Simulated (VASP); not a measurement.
# KCeS2: structure and properties in VASP, part 3 of 11

What structure and properties does PBEsol + U give KCeS2, and how near are they to the measured ones? The start is a computed cell from the Materials Project.

VASP 6.6.1, plane waves and PAW; the level of theory is named at each step.

Still holding for the runs below: DFT+U on an f shell has many metastable occupations, and no search among them was made. The valence top and the conduction bottom belong to opposite spins.

So far, gap on the k-mesh (eV): step 2 (magnetic order: ferromagnetic) 2.29.

### Step 6. Relaxing cell and atoms (PBEsol + U)

This step: PBEsol, DFT+U (Ce f 6 eV), spin-polarised from a ferromagnetic start (one magnetic atom a cell); plane waves and PAW (K_sv, Ce, S) (VASP 6.6.1).

System of this step: KCeS2. The structure is trigonal, space group R-3m (No. 166). Conventional cell: a = 4.236 Å, b = 4.236 Å, c = 21.975 Å, α = 90.00°, β = 90.00°, γ = 120.00°. Nearest to K lie 6 S at 3.25 Å. Ce has 6 S at 2.88 Å nearest. S has 3 Ce at 2.88 Å and 3 K at 3.25 Å nearest. Farther neighbours and most contacts between anions are not listed.

Properties are meant for the cell that this level of theory prefers, so cell and atoms are relaxed first (ISIF = 3) until forces and stress are small; EDIFFG sets the threshold.

Input file INCAR:

```
SYSTEM = KCeS2
PREC = Accurate
ENCUT = 400
EDIFF = 1E-06
NELM = 150
ISMEAR = 0
SIGMA = 0.05
LREAL = .FALSE.
ALGO = Normal
GGA = PS
NBANDS = 25
ISPIN = 2
MAGMOM = 0 1 0 0
LDAU = .TRUE.
LDAUTYPE = 2
LDAUL = -1 3 -1
LDAUU = 0 6 0
LDAUJ = 0 0 0
LDAUPRINT = 1
LASPH = .TRUE.
LMAXMIX = 6
AMIX = 0.2
BMIX = 1E-04
AMIX_MAG = 0.8
BMIX_MAG = 1E-04
LORBIT = 11
LWAVE = .FALSE.
LCHARG = .FALSE.
KPAR = 8
IBRION = 2
NSW = 60
ISIF = 3
EDIFFG = -0.01
```

Input file POSCAR:

```
KCeS2
1.0
    2.1179186841      1.2227809224      7.3250765712
   -2.1179186841      1.2227809224      7.3250765712
    0.0000000000     -2.4455618448      7.3250765712
K Ce S
1 1 2
Direct
    0.5000000000      0.5000000000      0.5000000000
    0.0000000000      0.0000000000      0.0000000000
    0.2638819200      0.2638819200      0.2638819200
    0.7361180800      0.7361180800      0.7361180800
```

Input file KPOINTS:

```
Automatic mesh
0
Gamma
7 7 7
0 0 0
```

The projector-augmented-wave data sets are K_sv, Ce and S (PBE family, release 64).

On the command line:

```bash
$ mpirun -np 8 vasp_std
```

The program printed:

```text
[banner, memory and clock lines left out]
running    8 mpi-ranks, on    1 nodes
 distrk:  each k-point on    1 cores,    8 groups
 distr:  one band on    1 cores,    1 groups

 POSCAR found type information on POSCAR K CeS
 POSCAR found :  3 types and       4 ions
 [... a notice as in an earlier step ...]

 [... a notice as in an earlier step ...]

 LDA part: xc-table for (Slater+PW92), standard interpolation
 POSCAR, INCAR and KPOINTS ok, starting setup
 FFT: planning ... GRIDC
 FFT: planning ... GRID_SOFT
 FFT: planning ... GRID
 WAVECAR not read
 entering main loop
       N       E                     dE             d eps       ncg     rms          rms(c)
DAV:   1     0.297849228338E+03    0.29785E+03   -0.11483E+04  4400   0.108E+03
DAV:   2     0.218602790927E+02   -0.27599E+03   -0.25230E+03  5394   0.264E+02
DAV:   3    -0.203191733104E+02   -0.42179E+02   -0.41230E+02  5742   0.119E+02
DAV:   4    -0.228998918026E+02   -0.25807E+01   -0.25624E+01  7319   0.247E+01
DAV:   5    -0.230396237116E+02   -0.13973E+00   -0.13955E+00  6863   0.579E+00    0.111E+01
DAV:   6    -0.208723656500E+02    0.21673E+01   -0.63621E+00  6120   0.120E+01    0.684E+00
DAV:   7    -0.209836717645E+02   -0.11131E+00   -0.12068E+00  7484   0.488E+00    0.617E+00
DAV:   8    -0.215370815844E+02   -0.55341E+00   -0.38878E+00  6514   0.591E+00    0.530E+00
DAV:   9    -0.223855789715E+02   -0.84850E+00   -0.45629E-01  7547   0.367E+00    0.411E+00
DAV:  10    -0.223859102813E+02   -0.33131E-03   -0.62826E-01  7613   0.579E+00    0.218E+00
DAV:  11    -0.228588412136E+02   -0.47293E+00   -0.10391E-01  7486   0.324E+00    0.100E+00
DAV:  12    -0.228754726544E+02   -0.16631E-01   -0.16875E-02  7103   0.880E-01    0.602E-01
DAV:  13    -0.228724753827E+02    0.29973E-02   -0.28142E-02  6390   0.119E+00    0.229E-01
DAV:  14    -0.228742387382E+02   -0.17634E-02   -0.32169E-03  7354   0.377E-01    0.142E-01
DAV:  15    -0.228755563043E+02   -0.13176E-02   -0.69416E-04  7222   0.181E-01    0.980E-02
DAV:  16    -0.228760302134E+02   -0.47391E-03   -0.32076E-04  7201   0.127E-01    0.634E-02
DAV:  17    -0.228766427529E+02   -0.61254E-03   -0.51519E-04  7069   0.189E-01    0.291E-02
DAV:  18    -0.228767153094E+02   -0.72556E-04   -0.13395E-04  6826   0.791E-02    0.258E-02
DAV:  19    -0.228767828014E+02   -0.67492E-04   -0.60602E-05  7015   0.579E-02    0.239E-02
DAV:  20    -0.228768862260E+02   -0.10342E-03   -0.16756E-04  6808   0.996E-02    0.196E-02
DAV:  21    -0.228769529552E+02   -0.66729E-04   -0.46386E-04  6913   0.165E-01    0.160E-02
DAV:  22    -0.228769943724E+02   -0.41417E-04   -0.90981E-05  7192   0.643E-02    0.909E-03
DAV:  23    -0.228770076086E+02   -0.13236E-04   -0.94466E-06  6109   0.225E-02    0.401E-03
DAV:  24    -0.228770098016E+02   -0.21930E-05   -0.45993E-06  5792   0.179E-02    0.207E-03
DAV:  25    -0.228770100910E+02   -0.28940E-06   -0.76412E-07  4788   0.620E-03
   1 F= -.22877010E+02 E0= -.22877010E+02  d E =-.228770E+02  mag=     1.0000
 curvature:   0.00 expect dE= 0.000E+00 dE for cont linesearch  0.000E+00
 trial: gam= 0.00000 g(F)=  0.331E-04 g(S)=  0.121E-01 ort = 0.000E+00 (trialstep = 0.100E+01)
 search vector abs. value=  0.122E-01
 bond charge predicted
       N       E                     dE             d eps       ncg     rms          rms(c)
DAV:   1    -0.229626706861E+02   -0.85661E-01   -0.21984E+00  6148   0.109E+01    0.196E+00
DAV:   2    -0.229254410349E+02    0.37230E-01   -0.14865E-01  8124   0.286E+00    0.131E+00
DAV:   3    -0.228812586342E+02    0.44182E-01   -0.10775E-01  6347   0.257E+00    0.485E-01
DAV:   4    -0.228808358360E+02    0.42280E-03   -0.16709E-02  8017   0.690E-01    0.336E-01
DAV:   5    -0.228809567288E+02   -0.12089E-03   -0.28190E-03  8450   0.214E-01    0.230E-01
DAV:   6    -0.228811598479E+02   -0.20312E-03   -0.18836E-03  8747   0.178E-01    0.843E-02
DAV:   7    -0.228813122706E+02   -0.15242E-03   -0.65124E-04  8576   0.113E-01    0.558E-02
DAV:   8    -0.228813253399E+02   -0.13069E-04   -0.99578E-05  6468   0.450E-02    0.353E-02
DAV:   9    -0.228813327958E+02   -0.74560E-05   -0.32958E-05  7885   0.278E-02    0.117E-02
DAV:  10    -0.228813349046E+02   -0.21087E-05   -0.45050E-06  5796   0.115E-02    0.597E-03
DAV:  11    -0.228813354893E+02   -0.58470E-06   -0.25365E-06  4815   0.815E-03
   2 F= -.22881335E+02 E0= -.22881335E+02  d E =-.432540E-02  mag=     1.0000
[...]
3 F= -.22881760E+02 E0= -.22881760E+02  d E =-.474952E-02  mag=     1.0000
[...]
4 F= -.22882647E+02 E0= -.22882647E+02  d E =-.887648E-03  mag=     1.0000
 ZBRENT: can't locate minimum, use default step
 trial-energy change:   -0.000888  1 .order   -0.000896   -0.001021   -0.000772
 step:   3.8187(harm=  3.9195)  dis= 0.01930  next Energy=   -22.883855 (dE=-0.210E-02)
 bond charge predicted
       N       E                     dE             d eps       ncg     rms          rms(c)
DAV:   1    -0.228870202244E+02   -0.43733E-02   -0.62567E-01  6322   0.466E+00    0.583E-01
DAV:   2    -0.228861797331E+02    0.84049E-03   -0.33126E-02  6001   0.120E+00    0.283E-01
DAV:   3    -0.228845819156E+02    0.15978E-02   -0.35920E-03  7497   0.401E-01    0.190E-01
DAV:   4    -0.228838023460E+02    0.77957E-03   -0.20325E-03  7899   0.307E-01    0.101E-01
DAV:   5    -0.228837539505E+02    0.48395E-04   -0.24307E-04  7776   0.801E-02    0.831E-02
DAV:   6    -0.228837630699E+02   -0.91195E-05   -0.10755E-04  8672   0.506E-02    0.491E-02
DAV:   7    -0.228837796503E+02   -0.16580E-04   -0.37307E-05  8355   0.284E-02    0.139E-02
DAV:   8    -0.228837819842E+02   -0.23339E-05   -0.56790E-06  7133   0.102E-02    0.950E-03
DAV:   9    -0.228837833611E+02   -0.13769E-05   -0.19846E-06  6035   0.843E-03    0.537E-03
DAV:  10    -0.228837843840E+02   -0.10229E-05   -0.13627E-06  4670   0.779E-03    0.165E-03
DAV:  11    -0.228837845943E+02   -0.21034E-06   -0.42645E-07  3793   0.526E-03
   5 F= -.22883785E+02 E0= -.22883785E+02  d E =-.202498E-02  mag=     1.0000
 curvature:  -2.13 expect dE=-0.998E-05 dE for cont linesearch -0.311E-07
 trial: gam=-0.00409 g(F)=  0.140E-07 g(S)=  0.467E-05 ort =-0.412E-05 (trialstep = 0.153E+01)
 search vector abs. value=  0.474E-05
 reached required accuracy - stopping structural energy minimisation
```

The job ended after 16 min (8 MPI ranks of Intel Xeon Platinum 8259CL at 2.50GHz (Skylake/Cascade Lake), shared host; peak memory 4.7 GiB).

Parts of OUTCAR (step 6):

```text
The static configuration has the point symmetry D_3d.

 Found     44 irreducible k-points:

   k-points           NKPTS =     44   k-points in BZ     NKDIM =     44   number of bands    NBANDS=     25

   NELECT =      33.0000    total number of electrons

atom =   2  type =  2  l = 3

 onsite density matrix

spin component  1

  0.4309 -0.0000  0.0000  0.4772 -0.0000  0.0000 -0.0000
 -0.0000  0.0119 -0.0000 -0.0000  0.0029  0.0000  0.0000
  0.0000 -0.0000  0.0048  0.0000 -0.0000  0.0029  0.0000
  0.4772 -0.0000  0.0000  0.5712  0.0000  0.0000 -0.0000
 -0.0000  0.0029 -0.0000  0.0000  0.0048 -0.0000  0.0000
  0.0000  0.0000  0.0029  0.0000 -0.0000  0.0119  0.0000
 -0.0000  0.0000  0.0000 -0.0000  0.0000  0.0000  0.0047

spin component  2

  0.0094 -0.0000  0.0000 -0.0077 -0.0000 -0.0000  0.0000
 -0.0000  0.0103 -0.0000 -0.0000  0.0024  0.0000  0.0000
  0.0000 -0.0000  0.0044 -0.0000 -0.0000  0.0024 -0.0000
 -0.0077 -0.0000 -0.0000  0.0066  0.0000  0.0000 -0.0000
 -0.0000  0.0024 -0.0000  0.0000  0.0044 -0.0000  0.0000
 -0.0000  0.0000  0.0024  0.0000 -0.0000  0.0103  0.0000
  0.0000  0.0000 -0.0000 -0.0000  0.0000  0.0000  0.0044

 occupancies and eigenvectors

  o =  0.0001  v =  0.0000  0.0000  0.0000  0.0000  0.0000  0.0000  0.0000 -0.6399 -0.0000  0.0000 -0.7684  0.0000  0.0000  0.0000      0.0000  0.0000  0.0000  0.0000  0.0000  0.0000  0.0000  0.0000  0.0000  0.0000  0.0000  0.0000  0.0000  0.0000
  o =  0.0035  v =  0.0000  0.0000  0.0000  0.0000  0.0000  0.0000  0.0000 -0.0000  0.3349 -0.0000 -0.0000 -0.9423  0.0000  0.0000      0.0000  0.0000  0.0000  0.0000  0.0000  0.0000  0.0000  0.0000  0.0000  0.0000  0.0000  0.0000  0.0000  0.0000
  o =  0.0035  v =  0.0000  0.0000  0.0000  0.0000  0.0000  0.0000  0.0000 -0.0000  0.0000  0.9423  0.0000 -0.0000 -0.3349  0.0000      0.0000  0.0000  0.0000  0.0000  0.0000  0.0000  0.0000  0.0000  0.0000  0.0000  0.0000  0.0000  0.0000  0.0000
  o =  0.0037  v = -0.0000 -0.3362  0.0000  0.0000  0.9418 -0.0000 -0.0000  0.0000  0.0000  0.0000  0.0000  0.0000  0.0000  0.0000      0.0000  0.0000  0.0000  0.0000  0.0000  0.0000  0.0000  0.0000  0.0000  0.0000  0.0000  0.0000  0.0000  0.0000
  o =  0.0037  v = -0.0000  0.0000  0.9418  0.0000 -0.0000 -0.3362  0.0000  0.0000  0.0000  0.0000  0.0000  0.0000  0.0000  0.0000      0.0000  0.0000  0.0000  0.0000  0.0000  0.0000  0.0000  0.0000  0.0000  0.0000  0.0000  0.0000  0.0000  0.0000
  o =  0.0044  v =  0.0000  0.0000  0.0000  0.0000  0.0000  0.0000  0.0000 -0.0000  0.0000  0.0000 -0.0000 -0.0000 -0.0000 -1.0000      0.0000  0.0000  0.0000  0.0000  0.0000  0.0000  0.0000  0.0000  0.0000  0.0000  0.0000  0.0000  0.0000  0.0000
  o =  0.0047  v =  0.0000  0.0000  0.0000 -0.0000 -0.0000 -0.0000 -1.0000  0.0000  0.0000  0.0000  0.0000  0.0000  0.0000  0.0000      0.0000  0.0000  0.0000  0.0000  0.0000  0.0000  0.0000  0.0000  0.0000  0.0000  0.0000  0.0000  0.0000  0.0000
  o =  0.0111  v =  0.0000  0.0000  0.0000  0.0000  0.0000  0.0000  0.0000  0.0000  0.9423  0.0000 -0.0000  0.3349  0.0000  0.0000      0.0000  0.0000  0.0000  0.0000  0.0000  0.0000  0.0000  0.0000  0.0000  0.0000  0.0000  0.0000  0.0000  0.0000
  o =  0.0111  v =  0.0000  0.0000  0.0000  0.0000  0.0000  0.0000  0.0000 -0.0000  0.0000 -0.3349  0.0000  0.0000 -0.9423 -0.0000      0.0000  0.0000  0.0000  0.0000  0.0000  0.0000  0.0000  0.0000  0.0000  0.0000  0.0000  0.0000  0.0000  0.0000
  o =  0.0130  v = -0.0000 -0.9418 -0.0000  0.0000 -0.3362 -0.0000 -0.0000  0.0000  0.0000  0.0000  0.0000  0.0000  0.0000  0.0000      0.0000  0.0000  0.0000  0.0000  0.0000  0.0000  0.0000  0.0000  0.0000  0.0000  0.0000  0.0000  0.0000  0.0000
  o =  0.0130  v = -0.0000  0.0000 -0.3362  0.0000  0.0000 -0.9418 -0.0000  0.0000  0.0000  0.0000  0.0000  0.0000  0.0000  0.0000      0.0000  0.0000  0.0000  0.0000  0.0000  0.0000  0.0000  0.0000  0.0000  0.0000  0.0000  0.0000  0.0000  0.0000
  o =  0.0158  v =  0.0000  0.0000  0.0000  0.0000  0.0000  0.0000  0.0000  0.7684  0.0000 -0.0000 -0.6399 -0.0000 -0.0000  0.0000      0.0000  0.0000  0.0000  0.0000  0.0000  0.0000  0.0000  0.0000  0.0000  0.0000  0.0000  0.0000  0.0000  0.0000
  o =  0.0187  v =  0.7568 -0.0000 -0.0000 -0.6536 -0.0000 -0.0000  0.0000  0.0000  0.0000  0.0000  0.0000  0.0000  0.0000  0.0000      0.0000  0.0000  0.0000  0.0000  0.0000  0.0000  0.0000  0.0000  0.0000  0.0000  0.0000  0.0000  0.0000  0.0000
  o =  0.9834  v = -0.6536 -0.0000 -0.0000 -0.7568 -0.0000 -0.0000  0.0000  0.0000  0.0000  0.0000  0.0000  0.0000  0.0000  0.0000      0.0000  0.0000  0.0000  0.0000  0.0000  0.0000  0.0000  0.0000  0.0000  0.0000  0.0000  0.0000  0.0000  0.0000

 E-fermi :   2.5326

 spin component 1
 k-point     1 :       0.0000    0.0000    0.0000
  band No.  band energies     occupation
    ...
     13       0.7216      1.00000
     14       1.2602      1.00000
     15       2.1030      1.00000
     16       2.2951      1.00000
     17       2.2951      1.00000
     18       5.7275      0.00000
     19       5.7275      0.00000
     20       6.2148      0.00000
     21       6.2510      0.00000
     22       7.3639      0.00000
    ...

 k-point     2 :       0.1429   -0.0000    0.0000
  band No.  band energies     occupation
    ...
     13       0.8123      1.00000
     14       1.2863      1.00000
     15       1.6857      1.00000
     16       2.1350      1.00000
     17       2.1506      1.00000
     18       5.5819      0.00000
     19       6.0442      0.00000
     20       6.3494      0.00000
     21       6.7644      0.00000
     22       7.0608      0.00000
    ...

 k-point     3 :       0.2857   -0.0000    0.0000
  band No.  band energies     occupation
    ...
     13       0.9570      1.00000
     14       1.0099      1.00000
     15       1.3406      1.00000
     16       1.9172      1.00000
     17       2.0294      1.00000
     18       5.2807      0.00000
     19       6.5729      0.00000
     20       6.6359      0.00000
     21       6.8535      0.00000
     22       7.3353      0.00000
    ...

 k-point     4 :       0.4286   -0.0000    0.0000
  band No.  band energies     occupation
    ...
     13       0.9806      1.00000
     14       1.2408      1.00000
     15       1.3604      1.00000
     16       1.6353      1.00000
     17       1.8799      1.00000
     18       5.0732      0.00000
     19       6.7823      0.00000
     20       6.9440      0.00000
     21       7.1118      0.00000
     22       7.3316      0.00000
    ...

  Total        0.0132209      0.0132209     -0.0061412      0.0000000     -0.0000000      0.0000000
  in kB        0.1902867      0.1902867     -0.0883896      0.0000000     -0.0000000      0.0000000
  external PRESSURE =       0.0973946 kB  Pullay stress =       0.0000000 kB

  energy-cutoff  :      400.00
  volume of cell :      111.32
      direct lattice vectors                 reciprocal lattice vectors
     2.104105560  1.214805912  7.258326142     0.237630663  0.137196127  0.045924271
    -2.104105560  1.214805912  7.258326142    -0.237630663  0.137196127  0.045924271
     0.000000000 -2.429611824  7.258326142     0.000000000 -0.274392255  0.045924271

 POSITION                                       TOTAL-FORCE (eV/Angst)
 -----------------------------------------------------------------------------------
      0.00000      0.00000     10.88749         0.000000     -0.000000      0.000000
      0.00000      0.00000      0.00000        -0.000000      0.000000     -0.000000
      0.00000      0.00000      5.72610         0.000000     -0.000000      0.000381
      0.00000      0.00000     16.04888        -0.000000      0.000000     -0.000381
 -----------------------------------------------------------------------------------
    total drift:                                0.000000      0.000000      0.000000

  FREE ENERGIE OF THE ION-ELECTRON SYSTEM (eV)
  ---------------------------------------------------
  free  energy   TOTEN  =       -22.8837845943 eV

  energy  without entropy=      -22.8837845943  energy(sigma->0) =      -22.88378459

 reached required accuracy - stopping structural energy minimisation

 total charge
# of ion       s       p       d       f       tot
--------------------------------------------------
    1        1.959   5.568   0.034   0.000   7.561
    2        2.015   5.735   0.664   1.086   9.499
    3        1.319   2.423   0.000   0.000   3.743
    4        1.319   2.423   0.000   0.000   3.743
--------------------------------------------------
tot          6.613  16.150   0.697   1.086  24.546

 magnetization (x)
# of ion       s       p       d       f       tot
--------------------------------------------------
    1       -0.000  -0.000  -0.000   0.000  -0.000
    2       -0.002  -0.005   0.010   0.989   0.992
    3       -0.001  -0.009   0.000   0.000  -0.010
    4       -0.001  -0.009   0.000   0.000  -0.010
--------------------------------------------------
tot         -0.004  -0.023   0.010   0.989   0.973

[... 5 parts as in an earlier step ...]

[... 10 further parts left out ...]
```

CONTCAR:

```
KCeS2
   1.00000000000000
     2.1041055604907486    1.2148059117655918    7.2583261421401897
    -2.1041055604907486    1.2148059117655918    7.2583261421401897
     0.0000000000000000   -2.4296118235311837    7.2583261421401897
  K               Ce              S
     1     1     2
Direct
     0.5000000000000000    0.5000000000000000    0.5000000000000000
     0.0000000000000000    0.0000000000000000    0.0000000000000000
     0.2629669044866151    0.2629669044866151    0.2629669044866151
     0.7370330955133849    0.7370330955133849    0.7370330955133849
```

The cell holds one magnetic atom, so no antiferromagnetic order fits into it. Experiment finds antiferromagnetic order in this phase (below 0.38 K, arxiv:2005.06300), so this ferromagnetic run describes another state. The run keeps the 12 symmetry operations of its start, so it cannot find a distortion of lower symmetry.

The steps of the relaxation:

| step | energy less that of the first step (eV) | largest force (eV/Å) | pressure (GPa) | volume (Å³) |
| --- | --- | --- | --- | --- |
| 1 | 0.0000 | 0.0185 | -0.81 | 113.82 |
| 2 | -0.0043 | 0.1287 | 0.26 | 111.45 |
| 3 | -0.0048 | 0.1032 | 0.01 | 111.99 |
| 4 | -0.0056 | 0.0772 | 0.00 | 111.82 |
| 5 | -0.0068 | 0.0004 | 0.01 | 111.32 |

| conventional cell, symmetrised | before | after | change |
| --- | --- | --- | --- |
| a (Å) | 4.236 | 4.208 | -0.7 % |
| b (Å) | 4.236 | 4.208 | -0.7 % |
| c (Å) | 21.975 | 21.775 | -0.9 % |
| volume (Å³/atom) | 28.46 | 27.83 | -2.2 % |

The atoms that moved most (Å, as changes of fractional coordinates times the final cell):

| atom | dx | dy | dz | length |
| --- | --- | --- | --- | --- |
| S4 | 0.000 | 0.000 | 0.020 | 0.020 |
| S3 | 0.000 | 0.000 | -0.020 | 0.020 |

The relaxed structure:

```xyz
4
Lattice="2.1041 1.2148 7.2583 -2.1041 1.2148 7.2583 0.0000 -2.4296 7.2583" Properties=species:S:1:pos:R:3 pbc="T T T"
K     0.0000    0.0000   10.8875
Ce    0.0000    0.0000    0.0000
S     0.0000    0.0000    5.7261
S     0.0000    0.0000   16.0489
```

This step gave:

```yaml
irreducible_k_points: 44
fermi_energy: 2.533 eV
pressure: 0.009739 GPa
conduction_bottom_at_k: -0.4286, -0.4286, 0.1429
least_direct_gap_on_the_k_mesh_within_one_spin: 2.647 eV
scf_cycles_over_all_ionic_steps: 63
gap_on_the_k_mesh: 2.291 eV
```

It ends with forces under 0.001 eV/Å and a pressure of 0.01 GPa.

(Part 3 of 11 ends here.)

[Lines on the potential files, build, host, timing and source positions are cut from VASP's logs without a mark.]

[Logs are printed without paths, hosts, clocks, repeated set-up lines and the standing remarks that a program may print on its own settings, such as how far it seeks lower states.]

[Hosts, paths, dates, database ids (printed as entryN), source tags and the programs' standing remarks are cut or masked in the printed files.]

[A measured line is paired with the nearest computed mode of its activity, which favours agreement.]

[In band tables of VASP the shares of atoms and orbitals are scaled to a sum of 1 inside the atoms' spheres.]
